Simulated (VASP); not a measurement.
# SbPd (P6_3/mmc) in VASP: a series of runs, part 2 of 2

VASP 6.6.1. The steps go on from the part before.

### Step 3. Relaxation of cell and atoms, PBEsol

This run uses another cell than the first one, of 20.10 Å³/atom.

The input, INCAR:

```
SYSTEM = SbPd
  ALGO = Normal
  EDIFF = 1E-7
  EDIFFG = -0.002
  ENCUT = 500
  GGA = PS
  GGA_COMPAT = .False.
  IBRION = 2
  ISIF = 3
  ISMEAR = -1
  LASPH = .True.
  LCHARG = .False.
  LREAL = .False.
  LWAVE = .False.
  NELM = 120
  NELMIN = 4
  NSW = 100
  PREC = Accurate
  SIGMA = 0.08
```

The input, KPOINTS:

```
k-points
0
Gamma
  8 8 6
  0 0 0
```

The input, POSCAR:

```
SbPd
1.0
    4.0753000000      0.0000000000      0.0000000000
   -2.0376500000      3.5293133280      0.0000000000
    0.0000000000      0.0000000000      5.5910000000
Sb Pd
2 2
Direct
    0.3333333333      0.6666666667      0.2500000000
    0.6666666667      0.3333333333      0.7500000000
    0.0000000000      0.0000000000      0.0000000000
    0.0000000000      0.0000000000      0.5000000000
```

Potentials or basis: VASP PAW PBE potentials, release 64 (Sb, Pd).

Command:

```
$ cat potpaw_PBE.64/Sb/POTCAR potpaw_PBE.64/Pd/POTCAR > POTCAR
$ mpirun -np 1 vasp_std > vasp.out
```

OUTCAR:

```text
SYSTEM = SbPd
   EDIFF = 1E-7
   EDIFFG = -0.002
   ENCUT = 500
   GGA = PS
   IBRION = 2
   ISIF = 3
   ISMEAR = -1
   LASPH = .True.
   LREAL = .False.
   NELM = 120
   NELMIN = 4
   NSW = 100
   PREC = Accurate

 ion  position               nearest neighbor table
   1  0.333  0.667  0.250-   3 2.74   4 2.74   3 2.74   4 2.74   3 2.74   4 2.74   2 3.65   2 3.65
                             2 3.65   2 3.65   2 3.65   2 3.65
   2  0.667  0.333  0.750-   3 2.74   4 2.74   3 2.74   4 2.74   3 2.74   4 2.74   1 3.65   1 3.65
                             1 3.65   1 3.65   1 3.65   1 3.65
   3  0.000  0.000  0.000-   1 2.74   2 2.74   1 2.74   2 2.74   2 2.74   1 2.74   4 2.80   4 2.80

   4  0.000  0.000  0.500-   1 2.74   2 2.74   1 2.74   2 2.74   2 2.74   1 2.74   3 2.80   3 2.80

  LATTYP: Found a hexagonal cell.
 ALAT       =     4.0753000000
 C/A-ratio  =     1.3719235394

  Lattice vectors:

 A1 = (   4.0753000000,   0.0000000000,   0.0000000000)
 A2 = (  -2.0376500000,   3.5293133280,   0.0000000000)
 A3 = (   0.0000000000,   0.0000000000,   5.5910000000)

Analysis of symmetry for initial positions (statically):
=====================================================================
 Subroutine PRICEL returns:
 Original cell was already a primitive cell.

 Routine SETGRP: Setting up the symmetry group for a
 hexagonal supercell.

 Subroutine GETGRP returns: Found 24 space group operations
 (whereof 12 operations were pure point group operations)
 out of a pool of 24 trial point group operations.

The static configuration has the point symmetry D_3d.
 The point group associated with its full space group is D_6h.

Analysis of symmetry for dynamics (positions and initial velocities):
=====================================================================
 Subroutine PRICEL returns:
 Original cell was already a primitive cell.

 Routine SETGRP: Setting up the symmetry group for a
 hexagonal supercell.

 Subroutine GETGRP returns: Found 24 space group operations
 (whereof 12 operations were pure point group operations)
 out of a pool of 24 trial point group operations.

The dynamic configuration has the point symmetry D_3d.
 The point group associated with its full space group is D_6h.

 Subroutine INISYM returns: Found 24 space group operations
 (whereof 12 operations are pure point group operations),
 and found     1 'primitive' translations

----------------------------------------------------------------------------------------

                                     Primitive cell

  volume of cell :      80.4154

  direct lattice vectors                    reciprocal lattice vectors
     4.075300000  0.000000000  0.000000000     0.245380708  0.141670618  0.000000000
    -2.037650000  3.529313328  0.000000000     0.000000000  0.283341236  0.000000000
     0.000000000  0.000000000  5.591000000     0.000000000  0.000000000  0.178858880

  length of vectors
     4.075300000  4.075300000  5.591000000     0.283341236  0.283341236  0.178858880

  position of ions in fractional coordinates (direct lattice)
     0.333333333  0.666666667  0.250000000
     0.666666667  0.333333333  0.750000000
     0.000000000  0.000000000  0.000000000
     0.000000000  0.000000000  0.500000000

  ion indices of the primitive-cell ions
   primitive index   ion index
                 1           1
                 2           2
                 3           3
                 4           4

[... 55 lines left out ...]
   total plane-waves  NPLWV =  37800
   dimension x,y,z NGX =    30 NGY =   30 NGZ =   42
   dimension x,y,z NGXF=    60 NGYF=   60 NGZF=   84
   ions per type =               2   2
   NGX,Y,Z   is equivalent  to a cutoff of  12.24, 12.24, 12.49 a.u.
   NGXF,Y,Z  is equivalent  to a cutoff of  24.48, 24.48, 24.98 a.u.
 SYSTEM =  SbPd
   PREC   = accura    normal or accurate (medium, high low for compatibility)
   ISTART =      0    job   : 0-new  1-cont  2-samecut
   ICHARG =      2    charge: 1-file 2-atom 10-const
   ISPIN  =      1    spin polarized calculation?
   LNONCOLLINEAR =      F non collinear calculations
   LSORBIT =      F    spin-orbit coupling
   LASPH  =      T    aspherical Exc in radial PAW
   ENCUT  =  500.0 eV  36.75 Ry    6.06 a.u.   7.43  7.43 10.19*2*pi/ulx,y,z
   NELM   =    120;   NELMIN=  4; NELMDL= -5     # of ELM steps
   EDIFF  = 0.1E-06   stopping-criterion for ELM
   LREAL  =      F    real-space projection
   EDIFFG = -.2E-02   stopping-criterion for IOM
   NSW    =    100    number of steps for IOM
   IBRION =      2    ionic relax: 0-MD 1-quasi-New 2-CG
   NFREE  =      1    steps in history (QN), initial steepest desc. (CG)
   ISIF   =      3    stress and relaxation
   ISYM   =      2    0-nonsym 1-usesym 2-fastsym
   POTIM  = 0.5000    time-step for ionic-motion
   TEBEG  =    0.0;   TEEND  =   0.0 temperature during run
   PSTRESS=    0.0 pullay stress
   NELECT =      30.0000    total number of electrons
   NUPDOWN=      -1.0000    fix difference up-down
   EMIN   =  10.00;   EMAX   =-10.00  energy-range for DOS
   EFERMI =   0.00;   METHOD = LEGACY
   ISMEAR =    -1;   SIGMA  =   0.08  broadening in eV -4-tet -1-fermi 0-gaus
   EFERMI_NEDOS =   21; number of points for ismear=-14 and -15
   IALGO  =     38    algorithm
   IMIX   =      4    mixing-type and parameters
     AMIX     =   0.40;   BMIX     =  1.00
     AMIX_MAG =   1.60;   BMIX_MAG =  1.00
  volume/ion in A,a.u.               =      20.10       135.67
  Fermi-wavevector in a.u.,A,eV,Ry     =   1.178516  2.227072 18.897131  1.388900
  Thomas-Fermi vector in A             =   2.314844
   LORBIT       =      0    0 simple, 1 ext, 2 COOP (PROOUT), +10 PAW based schemes
   GGA     = PS    functional components
   LHFCALC =     F    Hartree Fock is set to
   AEXX    =    0.0000 exact exchange contribution
   IVDW    =     0    specifies the selected vdW correction
   LEPSILON=     F    determine dielectric tensor
   LRPA    =     F    only Hartree local field effects (RPA)
 conjugate gradient relaxation of ions
 non-spin polarized calculation
  energy-cutoff  :      500.00
  volume of cell :       80.42
 maximum number of plane-waves:      2079
 NGX is ok and might be reduce to    30
   NGX = 15   NGY = 15   NGZ = 21

--------------------------------------- Ionic step        1  -------------------------------------------

 number of electron      30.0000001 magnetization

 Free energy of the ion-electron system (eV)
  ---------------------------------------------------
  ext. energy  EPLUGINS =         0.00000000
  ---------------------------------------------------
  free energy    TOTEN  =       -22.92865660 eV

  energy without entropy =      -22.89792910  energy(sigma->0) =      -22.91329285

------------------------ aborting loop because EDIFF is reached ----------------------------------------

  FORCE on cell =-STRESS in cart. coord.  units (eV):
  Direction    XX          YY          ZZ          XY          YZ          ZX
  --------------------------------------------------------------------------------------
  -------------------------------------------------------------------------------------
  Total        0.2618604      0.2618604     -0.0782656      0.0000000      0.0000000      0.0000000
  in kB        5.2172440      5.2172440     -1.5593452      0.0000000      0.0000000      0.0000000
  external PRESSURE =       2.9583809 kB  Pullay stress =       0.0000000 kB
[... 215 lines left out ...]
--------------------------------------- Ionic step        7  -------------------------------------------

 number of electron      29.9999999 magnetization

 Free energy of the ion-electron system (eV)
  ---------------------------------------------------
  ext. energy  EPLUGINS =         0.00000000
  ---------------------------------------------------
  free energy    TOTEN  =       -22.92971353 eV

  energy without entropy =      -22.89835703  energy(sigma->0) =      -22.91403528

 E-fermi :   9.4076     XC(G=0): -11.4752

 val. band max:        9.3919458182   @ k =   0.0000   0.0000   0.0000
 cond. band min:       9.4251289370   @ k =   0.2500  -0.0000   0.3333
 fundamental gap:      0.0331831188
 Fermi energy:         9.4076109471

 k-point     1 :       0.0000    0.0000    0.0000
  band No.  band energies     occupation
      1      -2.7102      2.00000
      2       0.6990      2.00000
      3       3.2785      2.00000
      4       4.1646      2.00000
      5       4.1646      2.00000
      6       4.6195      2.00000
[... 505 lines left out ...]
      6       5.1177      2.00000
[... 11 lines left out ...]
     18      11.9780      0.00000
     19      13.2306      0.00000

 [... further k-points ...]

------------------------ aborting loop because EDIFF is reached ----------------------------------------

  FORCE on cell =-STRESS in cart. coord.  units (eV):
  Direction    XX          YY          ZZ          XY          YZ          ZX
  --------------------------------------------------------------------------------------
  -------------------------------------------------------------------------------------
  Total       -0.0076071     -0.0076071     -0.0008122     -0.0000000      0.0000000      0.0000000
  in kB       -0.1511653     -0.1511653     -0.0161392     -0.0000000      0.0000000      0.0000000
  external PRESSURE =      -0.1061566 kB  Pullay stress =       0.0000000 kB
[... 19 lines left out ...]
  FREE ENERGIE OF THE ION-ELECTRON SYSTEM (eV)
  ---------------------------------------------------
  free  energy   TOTEN  =       -22.9297135301 eV

  energy  without entropy=      -22.8983570288  energy(sigma->0) =      -22.91403528

 reached required accuracy - stopping structural energy minimisation
```

CONTCAR:

```text
SbPd
   1.00000000000000
     4.0896846317456772   -0.0000000000000000    0.0000000000000000
    -2.0448423158728386    3.5417707845153878   -0.0000000000000000
     0.0000000000000000    0.0000000000000000    5.5663362876637255
  Sb              Pd
     2     2
Direct
     0.3333333332999970    0.6666666667000030    0.2500000000000000
     0.6666666667000030    0.3333333332999970    0.7500000000000000
     0.0000000000000000    1.0000000000000000    1.0000000000000000
     0.0000000000000000    0.0000000000000000    0.5000000000000000

  0.00000000E+00  0.00000000E+00  0.00000000E+00
  0.00000000E+00  0.00000000E+00  0.00000000E+00
  0.00000000E+00  0.00000000E+00  0.00000000E+00
  0.00000000E+00  0.00000000E+00  0.00000000E+00
```

It took 3.3 min on 1 thread of Intel Xeon (Emerald Rapids), shared host; peak memory 0.23 GiB.

What came out:

* Free energy: -22.9297 eV
* Relaxed volume: 20.16 Å³/atom
* Relaxed cell: a = 4.090 Å, b = 4.090 Å, c = 5.566 Å, α = 90.00°, β = 90.00°, γ = 120.00°
* Space group after relaxing (to 0.1 Å): P6_3/mmc (No. 194)
* Energy gained by relaxing: 0.3 meV/atom
* Ionic steps: 7
* Pressure after relaxing: 0.0 GPa
* Band gap on the k mesh: zero (bands 15 and 16 overlap by 3.81 eV)

The path:
| step | energy change (eV) | largest force (eV/Å) | pressure (GPa) | volume (Å³) |
| --- | --- | --- | --- | --- |
| 1 | 0.0000 | 0.0000 | 0.30 | 80.42 |
| 2 | -0.0006 | 0.0000 | -0.36 | 80.85 |
| 3 | -0.0007 | 0.0000 | -0.20 | 80.75 |
| 4 | -0.0010 | 0.0000 | -0.02 | 80.63 |
| 5 | -0.0011 | 0.0000 | 0.01 | 80.61 |
| 6 | -0.0011 | 0.0000 | 0.02 | 80.61 |
| 7 | -0.0011 | 0.0000 | -0.01 | 80.63 |

Final structure:
```
Sb Pd
1.0
     4.08968    0.00000    0.00000
    -2.04484    3.54177    0.00000
     0.00000    0.00000    5.56634
Sb Pd
2 2
Direct
  0.33333 0.66667 0.25000
  0.66667 0.33333 0.75000
  0.00000 0.00000 0.00000
  0.00000 0.00000 0.50000
```

Levels at points of the mesh, in eV from the Fermi level:
```
           k point  band 11  band 12  band 13  band 14  band 15  band 16  band 17  band 18  band 19
(0.00, 0.00, 0.00)    -2.30    -2.30    -0.02     0.58     0.58     2.72     3.07     3.18     3.18
(0.50, 0.00, 0.00)    -2.86    -2.44    -2.32    -2.27    -2.26    -0.69     1.63     4.06     4.39
(0.00, 0.00, 0.50)    -3.28    -3.28    -0.47    -0.47     2.33     2.33     2.33     2.33     5.37
(0.50, 0.00, 0.50)    -2.99    -2.99    -2.68    -2.68     0.48     0.48     1.88     1.88     4.57
```

Caveat: the PAW data sets were made with another functional, which shifts forces and pressure a little; spin-orbit coupling is left out, which moves the levels of the heavy elements.

The gap in the log of VASP goes by the Fermi energy; the results here count the filled bands.